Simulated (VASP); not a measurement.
# CuAgOF with PBE: from relaxation to properties, part 5 of 7

Aim: relax CuAgOF, then compute properties on the relaxed cell. The cell is invented: it takes the structure of a Materials Project entry for LiCuOF (space group 123 there), with some of its atoms replaced by other elements, volume scaled by an estimate. It may not be a known or stable phase.

VASP 6.6.1; PBE, no spin polarisation; plane waves and PAW (Ag, Cu, F, O); invented cell.

Still holding for the runs below: This run has no spin polarisation, although Cu can carry a moment. Its electron count is odd, so without a moment it is a metal by construction. Oxides and halides of Cu are often magnetic insulators, and a metal at this level, without U or exact exchange, may be an artefact.

So far. Step 5 (Bands along the symmetry lines (PBE)): There is no gap at this level. Step 6 (Total and projected DOS (PBE)): The finer mesh and the other smearing move the Fermi level by -0.07 eV from the 7×7×5 run, one measure of the sampling error in the zero of the bands above. Of the states within 0.3 eV of the Fermi level, the largest shares in the PAW spheres are Cu d 44 %, O p 20 % and Ag d 20 %. The relaxed cell has a = 3.253, c = 4.677 Å (conventional setting).

## 8. Zone-centre phonons (PBE)

Zone-centre modes test whether the atoms sit at a minimum within this cell. IBRION = 8 takes the force constants from linear response, which needs tightly converged orbitals.

INCAR reads:

```
SYSTEM = CuAgOF
PREC = Accurate
ENCUT = 520
EDIFF = 1E-08
NELM = 100
ISMEAR = 1
SIGMA = 0.2
LREAL = .FALSE.
ALGO = Normal
GGA = PE
NBANDS = 23
LORBIT = 11
LWAVE = .FALSE.
LCHARG = .FALSE.
KPAR = 2
IBRION = 8
ISIF = 2
```

POSCAR reads:

```
CuAgOF
1.0
    3.2526161501      0.0000000000      0.0000000000
    0.0000000000      3.2526161501      0.0000000000
    0.0000000000      0.0000000000      4.6770524075
Ag Cu F O
1 1 1 1
Direct
    0.5000000000      0.5000000000      0.5000000000
    0.0000000000      0.0000000000      0.0000000000
    0.0000000000      0.0000000000      0.5000000000
    0.5000000000      0.5000000000      0.0000000000
```

KPOINTS reads:

```
Automatic mesh
0
Gamma
12 12 8
0 0 0
```

Potentials, in the order of the species: Ag, Cu, F and O (PBE family, release 64).

Launch:

```
mpirun -np 2 vasp_std
```

The program printed:

```text
[... set-up lines as in an earlier step ...]
 entering main loop
       N       E                     dE             d eps       ncg     rms          rms(c)
DAV:   1     0.314184171774E+03    0.31418E+03   -0.17843E+04  6608   0.195E+03
DAV:   2     0.104217592457E+02   -0.30376E+03   -0.28602E+03  6918   0.428E+02
DAV:   3    -0.180651673234E+02   -0.28487E+02   -0.27487E+02  7998   0.136E+02
DAV:   4    -0.188049790114E+02   -0.73981E+00   -0.73796E+00  7115   0.219E+01
DAV:   5    -0.188228402208E+02   -0.17861E-01   -0.17856E-01  8484   0.340E+00    0.160E+01
DAV:   6    -0.204912815935E+02   -0.16684E+01   -0.35594E+01  8256   0.112E+02    0.140E+01
DAV:   7    -0.152365081063E+02    0.52548E+01   -0.10778E+01  8503   0.991E+01    0.723E+00
DAV:   8    -0.150764957650E+02    0.16001E+00   -0.22107E+00  9912   0.393E+01    0.514E+00
DAV:   9    -0.158748161721E+02   -0.79832E+00   -0.42054E+00  9075   0.477E+01    0.677E+00
DAV:  10    -0.151606145801E+02    0.71420E+00   -0.29415E+00  7923   0.701E+01    0.379E+00
DAV:  11    -0.150739615456E+02    0.86653E-01   -0.11471E+00  8532   0.187E+01    0.193E+00
DAV:  12    -0.150460717834E+02    0.27890E-01   -0.35369E-02  9717   0.298E+00    0.134E+00
DAV:  13    -0.150286129716E+02    0.17459E-01   -0.19166E-02 10030   0.436E+00    0.448E-01
DAV:  14    -0.150279103198E+02    0.70265E-03   -0.31434E-03  9705   0.565E-01    0.327E-01
DAV:  15    -0.150270724577E+02    0.83786E-03   -0.15416E-03  9605   0.119E+00    0.695E-02
DAV:  16    -0.150270066618E+02    0.65796E-04   -0.19564E-04  9619   0.206E-01    0.394E-02
DAV:  17    -0.150269980783E+02    0.85835E-05   -0.10707E-04  9862   0.168E-01    0.360E-02
DAV:  18    -0.150269975247E+02    0.55360E-06   -0.29394E-05  9890   0.103E-01    0.202E-02
DAV:  19    -0.150269916329E+02    0.58918E-05   -0.76908E-06  9717   0.583E-02    0.119E-02
DAV:  20    -0.150269904801E+02    0.11528E-05   -0.21541E-06  9614   0.344E-02    0.231E-03
DAV:  21    -0.150269904358E+02    0.44294E-07   -0.39277E-07 10028   0.137E-02    0.120E-03
DAV:  22    -0.150269904360E+02   -0.22374E-09   -0.40961E-08  6520   0.494E-03
   1 F= -.15026990E+02 E0= -.15027566E+02  d E =0.172613E-02
 Linear response reoptimize wavefunctions to high precision
DAV:   1    -0.150269904250E+02    0.10982E-07   -0.11787E-08  8128   0.249E-03
DAV:   2    -0.150269904252E+02   -0.14188E-09   -0.11870E-09  3782   0.271E-04
DAV:   3    -0.150269904251E+02    0.45929E-10   -0.52601E-11  3563   0.651E-05
 Linear response DOF=           8
 Linear response progress:
  Degree of freedom:   1/  8
       N       E                     dE             d eps       ncg     rms          rms(c)
RMM:   1    -0.307975865064E+00   -0.30798E+00   -0.23787E-01 18882   0.306E+00
RMM:   2    -0.299808126574E+00    0.81677E-02   -0.83461E-03 17761   0.664E-01    0.613E-02
RMM:   3    -0.299627697445E+00    0.18043E-03   -0.58182E-04 18384   0.158E-01    0.345E-02
RMM:   4    -0.299331998510E+00    0.29570E-03   -0.50416E-05 18475   0.481E-02    0.735E-03
RMM:   5    -0.299306145848E+00    0.25853E-04   -0.33322E-06 17360   0.201E-02    0.974E-03
RMM:   6    -0.299305876025E+00    0.26982E-06   -0.10070E-06 16410   0.129E-02    0.228E-03
RMM:   7    -0.299310944520E+00   -0.50685E-05   -0.25383E-07 18368   0.428E-03    0.743E-04
RMM:   8    -0.299311285324E+00   -0.34080E-06   -0.16275E-08 18315   0.117E-03    0.248E-04
RMM:   9    -0.299311196507E+00    0.88817E-07   -0.42115E-09 19160   0.389E-04    0.150E-04
RMM:  10    -0.299310663275E+00    0.53323E-06   -0.19519E-09 19167   0.229E-04    0.334E-05
RMM:  11    -0.299310593993E+00    0.69282E-07    0.12832E-10 18115   0.704E-05    0.107E-05
RMM:  12    -0.299310509752E+00    0.84241E-07   -0.57323E-10 19573   0.321E-05    0.466E-06
RMM:  13    -0.299310445522E+00    0.64230E-07   -0.41948E-10 19175   0.177E-05    0.888E-07
RMM:  14    -0.299310440883E+00    0.46386E-08   -0.39782E-10 16071   0.111E-05    0.616E-07
 first order change of Fermi-energy  -0.23779E-03
 force on displaced ion       1 direction 1 :  -8.318   0.000   0.000
 Linear response progress:
  Degree of freedom:   2/  8
       N       E                     dE             d eps       ncg     rms          rms(c)
RMM:   1    -0.317230210801E+00   -0.31723E+00   -0.24987E-01 11145   0.308E+00
RMM:   2    -0.307057042316E+00    0.10173E-01   -0.91010E-03 10023   0.736E-01    0.760E-02
RMM:   3    -0.306911580649E+00    0.14546E-03   -0.78978E-04 10615   0.185E-01    0.395E-02
RMM:   4    -0.306597635448E+00    0.31395E-03   -0.84996E-05 10743   0.589E-02    0.112E-02
RMM:   5    -0.306576685280E+00    0.20950E-04   -0.10186E-05  9776   0.330E-02    0.174E-02
RMM:   6    -0.306571522795E+00    0.51625E-05   -0.25569E-06  9290   0.220E-02    0.332E-03
RMM:   7    -0.306580321677E+00   -0.87989E-05   -0.62881E-07 10290   0.636E-03    0.133E-03
RMM:   8    -0.306585060426E+00   -0.47387E-05   -0.37007E-08 10285   0.186E-03    0.446E-04
RMM:   9    -0.306588598166E+00   -0.35377E-05   -0.15303E-08 11016   0.688E-04    0.277E-04
RMM:  10    -0.306591552624E+00   -0.29545E-05   -0.45918E-09 11038   0.308E-04    0.911E-05
RMM:  11    -0.306591074690E+00    0.47793E-06    0.13833E-09  9990   0.124E-04    0.209E-05
RMM:  12    -0.306590910123E+00    0.16457E-06   -0.90321E-10 11122   0.600E-05    0.108E-05
RMM:  13    -0.306590909125E+00    0.99776E-09   -0.39506E-10 11066   0.224E-05    0.749E-06
 first order change of Fermi-energy  -0.82992E-03
 force on displaced ion       1 direction 3 :   0.000   0.000  -4.100
 Linear response progress:
  Degree of freedom:   3/  8
       N       E                     dE             d eps       ncg     rms          rms(c)
RMM:   1    -0.240334836783E+00   -0.24033E+00   -0.14538E-01 14765   0.461E+00
RMM:   2    -0.238913604629E+00    0.14212E-02   -0.79002E-03 15687   0.994E-01    0.103E-01
RMM:   3    -0.238968043564E+00   -0.54439E-04   -0.13680E-03 17860   0.254E-01    0.618E-02
RMM:   4    -0.238733068895E+00    0.23497E-03   -0.64126E-05 17854   0.589E-02    0.945E-03
RMM:   5    -0.238721211264E+00    0.11858E-04   -0.67127E-07 15928   0.269E-02    0.150E-02
RMM:   6    -0.238719711414E+00    0.14999E-05   -0.41559E-06 15605   0.194E-02    0.209E-03
RMM:   7    -0.238724152430E+00   -0.44410E-05   -0.89017E-07 18375   0.579E-03    0.122E-03
RMM:   8    -0.238724207747E+00   -0.55317E-07   -0.17243E-08 18671   0.135E-03    0.515E-04
RMM:   9    -0.238723711256E+00    0.49649E-06   -0.59351E-08 16879   0.546E-04    0.241E-04
RMM:  10    -0.238722726584E+00    0.98467E-06    0.63319E-09 19103   0.348E-04    0.408E-05
RMM:  11    -0.238722578338E+00    0.14825E-06    0.70969E-09 18792   0.832E-05    0.162E-05
[...]
first order change of Fermi-energy   0.33936E-03
 force on displaced ion       2 direction 1 :   0.227   0.000   0.000
 Linear response progress:
  Degree of freedom:   4/  8
       N       E                     dE             d eps       ncg     rms          rms(c)
RMM:   1    -0.249990715711E+00   -0.24999E+00   -0.16400E-01  8263   0.528E+00
RMM:   2    -0.248402231079E+00    0.15885E-02   -0.94494E-03  9089   0.105E+00    0.100E-01
RMM:   3    -0.248390723054E+00    0.11508E-04   -0.11121E-03 10205   0.251E-01    0.622E-02
RMM:   4    -0.248192676449E+00    0.19805E-03   -0.14526E-04  9767   0.106E-01    0.430E-02
RMM:   5    -0.248189530381E+00    0.31461E-05   -0.36948E-05  9067   0.672E-02    0.972E-03
RMM:   6    -0.248188140151E+00    0.13902E-05   -0.96759E-06 10075   0.234E-02    0.481E-03
RMM:   7    -0.248165768692E+00    0.22371E-04   -0.13193E-06 10405   0.777E-03    0.213E-03
RMM:   8    -0.248155906616E+00    0.98621E-05   -0.32589E-08  9779   0.286E-03    0.743E-04
RMM:   9    -0.248150984779E+00    0.49218E-05   -0.33135E-08 10750   0.105E-03    0.430E-04
RMM:  10    -0.248146179826E+00    0.48050E-05   -0.24728E-09 10516   0.583E-04    0.756E-05
RMM:  11    -0.248145446310E+00    0.73352E-06    0.20746E-10 10907   0.158E-04    0.334E-05
RMM:  12    -0.248145155331E+00    0.29098E-06   -0.51446E-10 10906   0.533E-05    0.902E-06
RMM:  13    -0.248145069441E+00    0.85890E-07   -0.10774E-10 10674   0.225E-05    0.385E-06
RMM:  14    -0.248145062733E+00    0.67087E-08   -0.16960E-10 10717   0.109E-05    0.234E-06
 first order change of Fermi-energy   0.44775E-02
 force on displaced ion       2 direction 3 :  -0.000  -0.000  -4.463
 Linear response progress:
  Degree of freedom:   5/  8
       N       E                     dE             d eps       ncg     rms          rms(c)
RMM:   1    -0.533368321152E+00   -0.53337E+00    0.88848E-01 22744   0.389E+00
RMM:   2    -0.530379788885E+00    0.29885E-02   -0.61933E-03 16702   0.613E-01    0.670E-02
RMM:   3    -0.531469095983E+00   -0.10893E-02   -0.60767E-04 18036   0.143E-01    0.367E-02
RMM:   4    -0.532622916175E+00   -0.11538E-02   -0.11597E-04 17106   0.626E-02    0.909E-03
RMM:   5    -0.532754254190E+00   -0.13134E-03   -0.12004E-05 17098   0.302E-02    0.129E-02
RMM:   6    -0.532766156204E+00   -0.11902E-04   -0.22545E-06 16495   0.171E-02    0.257E-03
RMM:   7    -0.532723665780E+00    0.42490E-04   -0.85679E-07 17792   0.602E-03    0.720E-04
RMM:   8    -0.532726345389E+00   -0.26796E-05   -0.59587E-08 18918   0.153E-03    0.361E-04
RMM:   9    -0.532730339089E+00   -0.39937E-05   -0.78213E-09 18117   0.526E-04    0.205E-04
RMM:  10    -0.532729827095E+00    0.51199E-06   -0.35960E-09 19020   0.279E-04    0.223E-05
RMM:  11    -0.532729647183E+00    0.17991E-06   -0.64381E-10 19053   0.800E-05    0.120E-05
RMM:  12    -0.532729630962E+00    0.16221E-07   -0.22071E-10 19184   0.347E-05    0.312E-06
RMM:  13    -0.532729625793E+00    0.51692E-08   -0.43537E-10 19390   0.165E-05    0.100E-06
 first order change of Fermi-energy  -0.53290E-03
 force on displaced ion       3 direction 1 :  -6.898   0.000   0.000
 Linear response progress:
  Degree of freedom:   6/  8
       N       E                     dE             d eps       ncg     rms          rms(c)
RMM:   1    -0.547411205835E+00   -0.54741E+00    0.91772E-01 13000   0.402E+00
RMM:   2    -0.544486392179E+00    0.29248E-02   -0.54411E-03  8849   0.758E-01    0.605E-02
RMM:   3    -0.545650022862E+00   -0.11636E-02   -0.12817E-03 10334   0.220E-01    0.335E-02
RMM:   4    -0.546752127444E+00   -0.11021E-02   -0.12509E-04  9604   0.721E-02    0.127E-02
RMM:   5    -0.546882664910E+00   -0.13054E-03   -0.19037E-05  9636   0.454E-02    0.213E-02
RMM:   6    -0.546965396058E+00   -0.82731E-04   -0.47668E-06  9341   0.274E-02    0.306E-03
RMM:   7    -0.546948763776E+00    0.16632E-04   -0.19030E-06 10283   0.880E-03    0.143E-03
RMM:   8    -0.546955061646E+00   -0.62979E-05   -0.11471E-07 10425   0.238E-03    0.592E-04
RMM:   9    -0.546953008754E+00    0.20529E-05   -0.22347E-08 10813   0.980E-04    0.314E-04
RMM:  10    -0.546952869654E+00    0.13910E-06   -0.24013E-09 11129   0.434E-04    0.847E-05
RMM:  11    -0.546952784567E+00    0.85086E-07   -0.43452E-10 10417   0.141E-04    0.460E-05
RMM:  12    -0.546953089992E+00   -0.30542E-06   -0.51021E-10 10914   0.894E-05    0.220E-05
RMM:  13    -0.546953167166E+00   -0.77174E-07   -0.30937E-10 10648   0.364E-05    0.672E-06
RMM:  14    -0.546953190670E+00   -0.23504E-07   -0.31083E-10 11030   0.156E-05    0.272E-06
RMM:  15    -0.546953191922E+00   -0.12523E-08   -0.32671E-10 10663   0.121E-05    0.116E-06
 first order change of Fermi-energy  -0.18883E-02
 force on displaced ion       3 direction 3 :   0.000   0.000  -0.756
 Linear response progress:
  Degree of freedom:   7/  8
       N       E                     dE             d eps       ncg     rms          rms(c)
RMM:   1    -0.362140497872E+00   -0.36214E+00    0.42890E-01 23599   0.332E+00
RMM:   2    -0.358908206967E+00    0.32323E-02   -0.41231E-03 14852   0.769E-01    0.708E-02
RMM:   3    -0.359727290392E+00   -0.81908E-03   -0.14477E-03 18179   0.230E-01    0.428E-02
RMM:   4    -0.360585400852E+00   -0.85811E-03   -0.18054E-04 17350   0.856E-02    0.105E-02
RMM:   5    -0.360616806225E+00   -0.31405E-04   -0.21620E-05 18947   0.266E-02    0.414E-03
RMM:   6    -0.360568051011E+00    0.48755E-04   -0.19475E-06 16915   0.114E-02    0.535E-03
RMM:   7    -0.360533360033E+00    0.34691E-04   -0.72838E-07 16414   0.802E-03    0.104E-03
RMM:   8    -0.360540802479E+00   -0.74424E-05    0.82490E-08 18997   0.270E-03    0.599E-04
RMM:   9    -0.360557488248E+00   -0.16686E-04   -0.22684E-08 17195   0.141E-03    0.219E-04
RMM:  10    -0.360552268626E+00    0.52196E-05   -0.10778E-08 17687   0.528E-04    0.583E-05
RMM:  11    -0.360552663196E+00   -0.39457E-06   -0.25025E-09 18663   0.204E-04    0.178E-05
RMM:  12    -0.360552652380E+00    0.10816E-07    0.20052E-09 19265   0.640E-05    0.503E-06
RMM:  13    -0.360552612209E+00    0.40171E-07   -0.18747E-09 19270   0.246E-05    0.269E-06
RMM:  14    -0.360552586095E+00    0.26113E-07   -0.46551E-11 19032   0.154E-05    0.114E-06
RMM:  15    -0.360552580772E+00    0.53235E-08   -0.40388E-10 16026   0.116E-05    0.248E-07
 first order change of Fermi-energy  -0.26584E-03
 force on displaced ion       4 direction 1 :  -0.807   0.000   0.000
 Linear response progress:
  Degree of freedom:   8/  8
       N       E                     dE             d eps       ncg     rms          rms(c)
RMM:   1    -0.371768788603E+00   -0.37177E+00    0.42990E-01 12974   0.309E+00
RMM:   2    -0.369760479608E+00    0.20083E-02   -0.45199E-03  8824   0.624E-01    0.705E-02
RMM:   3    -0.370467007753E+00   -0.70653E-03   -0.11561E-03 10651   0.202E-01    0.373E-02
RMM:   4    -0.371123713142E+00   -0.65671E-03   -0.14919E-04  9997   0.783E-02    0.205E-02
RMM:   5    -0.371165549837E+00   -0.41837E-04   -0.24321E-05  9855   0.471E-02    0.177E-02
RMM:   6    -0.371250122490E+00   -0.84573E-04   -0.54359E-06  9713   0.249E-02    0.236E-03
RMM:   7    -0.371222948359E+00    0.27174E-04   -0.22409E-06 10653   0.972E-03    0.148E-03
RMM:   8    -0.371224424139E+00   -0.14758E-05   -0.10873E-07 10409   0.252E-03    0.486E-04
RMM:   9    -0.371220062409E+00    0.43617E-05   -0.12619E-08 10888   0.932E-04    0.215E-04
RMM:  10    -0.371220324867E+00   -0.26246E-06   -0.36926E-09 10967   0.342E-04    0.581E-05
RMM:  11    -0.371220624035E+00   -0.29917E-06   -0.20575E-10 11098   0.112E-04    0.515E-05
RMM:  12    -0.371220732765E+00   -0.10873E-06   -0.12623E-09 10689   0.552E-05    0.197E-05
RMM:  13    -0.371220699454E+00    0.33311E-07   -0.99262E-10 10427   0.355E-05    0.213E-06
RMM:  14    -0.371220685870E+00    0.13584E-07   -0.72552E-10 10816   0.179E-05    0.115E-06
RMM:  15    -0.371220697388E+00   -0.11518E-07   -0.62638E-10  9684   0.128E-05    0.403E-07
RMM:  16    -0.371220696250E+00    0.11378E-08   -0.64674E-10  5969   0.109E-05    0.145E-07
 first order change of Fermi-energy  -0.24058E-02
 force on displaced ion       4 direction 3 :  -0.000   0.000  -6.572
 Linear response finished
```

The job ended after 14 min (2 MPI ranks of Intel Xeon Platinum 8259CL at 2.50GHz (Skylake/Cascade Lake), shared host; peak memory 1.4 GiB).

(Continued in part 6 of 7.)

[Lines on the potential files, build, host, timing and source positions are cut from VASP's logs without a mark.]

[Logs are printed without paths, hosts, clocks, repeated set-up lines and the standing remarks that a program may print on its own settings, such as how far it seeks lower states.]

[Hosts, paths, dates, database ids (printed as entryN), source tags and the programs' standing remarks are cut or masked in the printed files.]

[A measured line is paired with the nearest computed mode of its activity, which favours agreement.]

[In band tables of VASP the shares of atoms and orbitals are scaled to a sum of 1 inside the atoms' spheres.]
